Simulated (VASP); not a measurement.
# InP (P1) in VASP: notebook

InP is run at these levels: PBE; tasks: single point.

Program: VASP 6.6.1. These are calculated values, not measurements. Logs are shortened: lines on timing, memory, paths and dates and some standing lists are left out, and cuts for length are marked.

**1. The cell of the first run**

The typed cell holds 16 atoms: a = 8.594 Å, b = 8.594 Å, c = 8.594 Å, α = 60.00°, β = 60.00°, γ = 60.00°.

**2. Single point, PBE**

INCAR

```
PREC = Accurate ; ENCUT = 520
EDIFF = 1E-7 ; ISMEAR = -1
SIGMA = 0.1034 ; LREAL = Auto
LASPH = T ; NELM = 80
ALGO = Normal ; ISIF = 2
LWAVE = F ; LCHARG = T
GGA = PE ; LELF = T
LVHAR = T ; NBANDS = 86
```

KPOINTS

```
Automatic mesh
0
Gamma
  2 2 2
  0.5 0.5 0.5
```

POSCAR

```
InP
1.0
   -6.0769621784     -6.0769621784      0.0000000000
    0.0000000000     -6.0769621784      6.0769621784
   -6.0769621784      0.0000000000      6.0769621784
In P
8 8
Direct
    0.4591756404      0.0078177218      0.0119156575
   -0.0515238520     -0.0118505756      0.0529597668
    0.4504366523      0.4578813260      0.0866904359
   -0.0816258988      0.4756762368      0.0787690438
    0.4420257887     -0.0519356532      0.5606468989
   -0.0164540270     -0.0393750188      0.5034784503
    0.4439796432      0.4910381886      0.5358266852
   -0.0728263542      0.4531038567      0.5676801828
    0.3360112240      0.3206690190      0.4573144309
    0.7963640151      0.3099058287      0.4152982898
    0.3519208179      0.8500850175      0.3767007977
    0.8281459309      0.8396808060      0.4152491699
    0.2750015470      0.3856102657      0.9576520026
    0.8356367624      0.3411719440      0.9336888783
    0.3445723272      0.8583884261      0.9162382185
    0.8252299180      0.8720314270      0.9269832253
```

Potentials or basis: VASP PAW PBE potentials, release 64 (In_d, P).

Run with:

```bash
> cat potpaw_PBE.64/In_d/POTCAR potpaw_PBE.64/P/POTCAR > POTCAR
> mpirun -np 1 vasp_std > vasp.out
```

OUTCAR:

```text
PREC = Accurate
   ENCUT = 520
   EDIFF = 1E-7
   ISMEAR = -1
   LREAL = Auto
   LASPH = T
   NELM = 80
   ISIF = 2
   GGA = PE

 ion  position               nearest neighbor table
   1  0.459  0.008  0.012-  15 2.53  11 2.57  16 2.58  13 2.71
   2  0.948  0.988  0.053-  14 2.48  12 2.55  16 2.56  15 2.78   6 3.91
   3  0.450  0.458  0.087-   9 2.60  13 2.68  14 2.71  15 2.82   7 3.98
   4  0.918  0.476  0.079-  10 2.42  13 2.51  14 2.56  16 2.80   7 4.00
   5  0.442  0.948  0.561-  15 2.52   9 2.63  11 2.65  12 2.71
   6  0.984  0.961  0.503-  10 2.51  12 2.57  11 2.59  16 3.00   2 3.91   7 4.00
   7  0.444  0.491  0.536-  10 2.54   9 2.54  11 2.54  13 2.97   3 3.98   6 4.00   4 4.00
   8  0.927  0.453  0.568-  14 2.59  12 2.72   9 2.88  10 2.99
   9  0.336  0.321  0.457-   7 2.54   3 2.60   5 2.63   8 2.88
  10  0.796  0.310  0.415-   4 2.42   6 2.51   7 2.54   8 2.99
  11  0.352  0.850  0.377-   7 2.54   1 2.57   6 2.59   5 2.65
  12  0.828  0.840  0.415-   2 2.55   6 2.57   5 2.71   8 2.72
  13  0.275  0.386  0.958-   4 2.51   3 2.68   1 2.71   7 2.97
  14  0.836  0.341  0.934-   2 2.48   4 2.56   8 2.59   3 2.71
  15  0.345  0.858  0.916-   5 2.52   1 2.53   2 2.78   3 2.82
  16  0.825  0.872  0.927-   2 2.56   1 2.58   4 2.80   6 3.00

  LATTYP: Found a face centered cubic cell.
 ALAT       =    12.1539243568

  Lattice vectors:

 A1 = (  -6.0769621784,  -6.0769621784,   0.0000000000)
 A2 = (   0.0000000000,  -6.0769621784,   6.0769621784)
 A3 = (  -6.0769621784,   0.0000000000,   6.0769621784)

Analysis of symmetry for initial positions (statically):
=====================================================================
 Subroutine PRICEL returns:
 Original cell was already a primitive cell.

 Routine SETGRP: Setting up the symmetry group for a
 face centered cubic supercell.

 Subroutine GETGRP returns: Found  1 space group operations
 (whereof  1 operations were pure point group operations)
 out of a pool of 48 trial point group operations.

The static configuration has the point symmetry C_1 .

Analysis of symmetry for dynamics (positions and initial velocities):
=====================================================================
 Subroutine PRICEL returns:
 Original cell was already a primitive cell.

 Routine SETGRP: Setting up the symmetry group for a
 face centered cubic supercell.

 Subroutine GETGRP returns: Found  1 space group operations
 (whereof  1 operations were pure point group operations)
 out of a pool of 48 trial point group operations.

The dynamic configuration has the point symmetry C_1 .

 Subroutine INISYM returns: Found  1 space group operations
 (whereof  1 operations are pure point group operations),
 and found     1 'primitive' translations

----------------------------------------------------------------------------------------

                                     Primitive cell

  volume of cell :     448.8380

  direct lattice vectors                    reciprocal lattice vectors
    -6.076962178 -6.076962178  0.000000000    -0.082277952 -0.082277952 -0.082277952
     0.000000000 -6.076962178  6.076962178     0.082277952 -0.082277952  0.082277952
    -6.076962178  0.000000000  6.076962178    -0.082277952  0.082277952  0.082277952

  length of vectors
     8.594122331  8.594122331  8.594122331     0.142509593  0.142509593  0.142509593

  position of ions in fractional coordinates (direct lattice)
     0.459175640  0.007817722  0.011915657
     0.948476148  0.988149424  0.052959767
     0.450436652  0.457881326  0.086690436
     0.918374101  0.475676237  0.078769044
     0.442025789  0.948064347  0.560646899
     0.983545973  0.960624981  0.503478450
[... 8 lines left out ...]
     0.344572327  0.858388426  0.916238218
     0.825229918  0.872031427  0.926983225

  ion indices of the primitive-cell ions
   primitive index   ion index
                 1           1
                 2           2
                 3           3
                 4           4
                 5           5
                 6           6
[... 8 lines left out ...]
                15          15
                16          16

----------------------------------------------------------------------------------------

 KPOINTS: Automatic mesh

Automatic generation of k-mesh.
 Grid dimensions read from file:
 generate k-points for:    2    2    2

 Generating k-lattice:

  Cartesian coordinates                     Fractional coordinates (reciprocal lattice)
    -0.041138976 -0.041138976 -0.041138976     0.500000000  0.000000000  0.000000000
     0.041138976 -0.041138976  0.041138976     0.000000000  0.500000000  0.000000000
    -0.041138976  0.041138976  0.041138976     0.000000000  0.000000000  0.500000000

  Length of vectors
     0.071254796  0.071254796  0.071254796

  Shift w.r.t. Gamma in fractional coordinates (k-lattice)
     0.500000000  0.500000000  0.500000000

 Subroutine IBZKPT returns following result:
 ===========================================

 Found     16 irreducible k-points:

 Following reciprocal coordinates:
            Coordinates               Weight
  0.250000  0.250000  0.250000      2.000000
  0.250000  0.000000  0.000000      2.000000
  0.000000  0.000000 -0.250000      2.000000
  0.000000  0.250000  0.000000      2.000000
 -0.250000  0.250000  0.250000      2.000000
  0.250000 -0.250000  0.250000      2.000000
[... 8 lines left out ...]
  0.000000  0.250000  0.500000      2.000000
  0.500000  0.250000  0.000000      2.000000
   k-points           NKPTS =     16   k-points in BZ     NKDIM =     16   number of bands    NBANDS=     86
   number of dos      NEDOS =    301   number of ions     NIONS =     16
   total plane-waves  NPLWV = 262144
   dimension x,y,z NGX =    64 NGY =   64 NGZ =   64
   dimension x,y,z NGXF=   128 NGYF=  128 NGZF=  128
   ions per type =               8   8
   NGX,Y,Z   is equivalent  to a cutoff of  12.38, 12.38, 12.38 a.u.
   NGXF,Y,Z  is equivalent  to a cutoff of  24.76, 24.76, 24.76 a.u.
 SYSTEM =  unknown system
   PREC   = accura    normal or accurate (medium, high low for compatibility)
   ISTART =      0    job   : 0-new  1-cont  2-samecut
   ICHARG =      2    charge: 1-file 2-atom 10-const
   ISPIN  =      1    spin polarized calculation?
   LNONCOLLINEAR =      F non collinear calculations
   LSORBIT =      F    spin-orbit coupling
   LASPH  =      T    aspherical Exc in radial PAW
   ENCUT  =  520.0 eV  38.22 Ry    6.18 a.u.  15.98 15.98 15.98*2*pi/ulx,y,z
   NELM   =     80;   NELMIN=  2; NELMDL= -5     # of ELM steps
   EDIFF  = 0.1E-06   stopping-criterion for ELM
   LREAL  =      T    real-space projection
   EDIFFG = 0.1E-05   stopping-criterion for IOM
   NSW    =      0    number of steps for IOM
   IBRION =     -1    ionic relax: 0-MD 1-quasi-New 2-CG
   NFREE  =      0    steps in history (QN), initial steepest desc. (CG)
   ISIF   =      2    stress and relaxation
   ISYM   =      2    0-nonsym 1-usesym 2-fastsym
   POTIM  = 0.5000    time-step for ionic-motion
   TEBEG  =    0.0;   TEEND  =   0.0 temperature during run
   PSTRESS=    0.0 pullay stress
   NELECT =     144.0000    total number of electrons
   NUPDOWN=      -1.0000    fix difference up-down
   EMIN   =  10.00;   EMAX   =-10.00  energy-range for DOS
   EFERMI =   0.00;   METHOD = LEGACY
   ISMEAR =    -1;   SIGMA  =   0.10  broadening in eV -4-tet -1-fermi 0-gaus
   EFERMI_NEDOS =   21; number of points for ismear=-14 and -15
   IALGO  =     38    algorithm
   IMIX   =      4    mixing-type and parameters
     AMIX     =   0.40;   BMIX     =  1.00
     AMIX_MAG =   1.60;   BMIX_MAG =  1.00
  volume/ion in A,a.u.               =      28.05       189.31
  Fermi-wavevector in a.u.,A,eV,Ry     =   1.120725  2.117863 17.089257  1.256025
  Thomas-Fermi vector in A             =   2.257374
   LORBIT       =      0    0 simple, 1 ext, 2 COOP (PROOUT), +10 PAW based schemes
   GGA     = PE    functional components
   LHFCALC =     F    Hartree Fock is set to
   AEXX    =    0.0000 exact exchange contribution
   IVDW    =     0    specifies the selected vdW correction
   LEPSILON=     F    determine dielectric tensor
   LRPA    =     F    only Hartree local field effects (RPA)
 non-spin polarized calculation
  energy-cutoff  :      520.00
  volume of cell :      448.84
 maximum number of plane-waves:     12079
   NGX = 31   NGY = 31   NGZ = 31

 number of electron     144.0000014 magnetization

 Free energy of the ion-electron system (eV)
  ---------------------------------------------------
  ext. energy  EPLUGINS =         0.00000000
  ---------------------------------------------------
  free energy    TOTEN  =       -64.77285736 eV

  energy without entropy =      -64.76619405  energy(sigma->0) =      -64.76952570

 E-fermi :   4.5697     XC(G=0):  -8.8316

 val. band max:        4.0641050439   @ k =   0.2500   0.2500   0.2500
 cond. band min:       5.0006119936   @ k =   0.2500   0.2500   0.2500
 fundamental gap:      0.9365069498
 Fermi energy:         4.5697295282

 k-point     1 :       0.2500    0.2500    0.2500
  band No.  band energies     occupation
      1     -10.2899      2.00000
      2     -10.2324      2.00000
      3     -10.1865      2.00000
      4     -10.1399      2.00000
      5     -10.1237      2.00000
      6     -10.1123      2.00000
[... 76 lines left out ...]
     83       7.1269      0.00000
     84       7.8891      0.00000

 k-point     2 :       0.2500    0.0000    0.0000
  band No.  band energies     occupation
      1     -10.2837      2.00000
      2     -10.2323      2.00000
      3     -10.1925      2.00000
      4     -10.1438      2.00000
      5     -10.1192      2.00000
      6     -10.1138      2.00000
[... 1207 lines left out ...]
     83       7.7750      0.00000
     84       8.0209      0.00000

 k-point    16 :       0.5000    0.2500    0.0000
  band No.  band energies     occupation
      1     -10.2813      2.00000
      2     -10.2259      2.00000
      3     -10.1859      2.00000
      4     -10.1402      2.00000
      5     -10.1201      2.00000
      6     -10.1113      2.00000
[... 76 lines left out ...]
     83       7.8850      0.00000
     84       8.0228      0.00000
 [bands above 84 left out]

------------------------ aborting loop because EDIFF is reached ----------------------------------------

  FORCE on cell =-STRESS in cart. coord.  units (eV):
  Direction    XX          YY          ZZ          XY          YZ          ZX
  --------------------------------------------------------------------------------------
  -------------------------------------------------------------------------------------
  Total       -5.5051851     -5.5449742     -6.5796259     -1.3953435      0.3039968     -0.8656055
  in kB      -19.6513736    -19.7934054    -23.4867101     -4.9808348      1.0851505     -3.0898757
  external PRESSURE =     -20.9771630 kB  Pullay stress =       0.0000000 kB

 VOLUME and BASIS-vectors are now :
 -----------------------------------------------------------------------------
  energy-cutoff  :      520.00
  volume of cell :      448.84
      direct lattice vectors                 reciprocal lattice vectors
    -6.076962178 -6.076962178  0.000000000    -0.082277952 -0.082277952 -0.082277952
     0.000000000 -6.076962178  6.076962178     0.082277952 -0.082277952  0.082277952
    -6.076962178  0.000000000  6.076962178    -0.082277952  0.082277952  0.082277952

 POSITION                                       TOTAL-FORCE (eV/Angst)
 -----------------------------------------------------------------------------------
     -2.86280     -2.83790      0.11992         0.231831     -0.718391      0.296341
     -6.08569    -11.76880      6.32678        -0.594881      0.119905     -0.969461
     -3.26410     -5.51981      3.30934         0.525400     -0.229228     -0.003485
     -6.05960     -8.47159      3.36934         1.040798     -1.482620      0.165608
     -6.09320     -8.44753      9.16838         0.010943     -0.772730     -0.257670
     -9.03659    -11.81465      8.89730        -0.871221      0.987505      0.484300
[... 8 lines left out ...]
     -7.66190     -7.31035     10.78434        -0.056010      1.409621     -0.021886
    -10.64813    -10.31419     10.93254         0.344353      0.169484     -1.249090
 -----------------------------------------------------------------------------------
    total drift:                               -0.016191      0.003573     -0.004987

  FREE ENERGIE OF THE ION-ELECTRON SYSTEM (eV)
  ---------------------------------------------------
  free  energy   TOTEN  =       -64.7728573577 eV

  energy  without entropy=      -64.7661940499  energy(sigma->0) =      -64.76952570
```

Wall time 23 min (1 thread of Intel Xeon Platinum 8559C (Emerald Rapids), shared host); peak memory 0.76 GiB.

What came out:

```yaml
Free_energy: -64.7729 eV
Pressure: -2.1 GPa
Largest_force: 2.163 eV/Å
Band_gap_on_the_k_mesh: 0.94 eV
```

Forces on the atoms (eV/Å):
```
In   0.232 -0.718  0.296
In  -0.595  0.120 -0.969
In   0.525 -0.229 -0.003
In   1.041 -1.483  0.166
In   0.011 -0.773 -0.258
In  -0.871  0.988  0.484
In  -0.546  1.007  0.698
In   0.133 -0.703 -0.706
P    1.254  0.701  0.047
P   -1.279 -0.586  1.642
P   -0.369  0.234  0.900
P   -0.339  0.812 -0.069
P   -0.591 -1.091 -1.494
P    1.106  0.142  0.537
P   -0.056  1.410 -0.022
P    0.344  0.169 -1.249
```

Caveat: the atoms stand as in a frame of molecular dynamics; spin-orbit coupling is left out, which moves the levels of the heavy elements; a shifted mesh leaves out Γ, where band edges can lie; forces of over 1 eV/Å act on the atoms, so gaps and moduli don't describe the material at rest.

(Continued in part 2 of 2.)
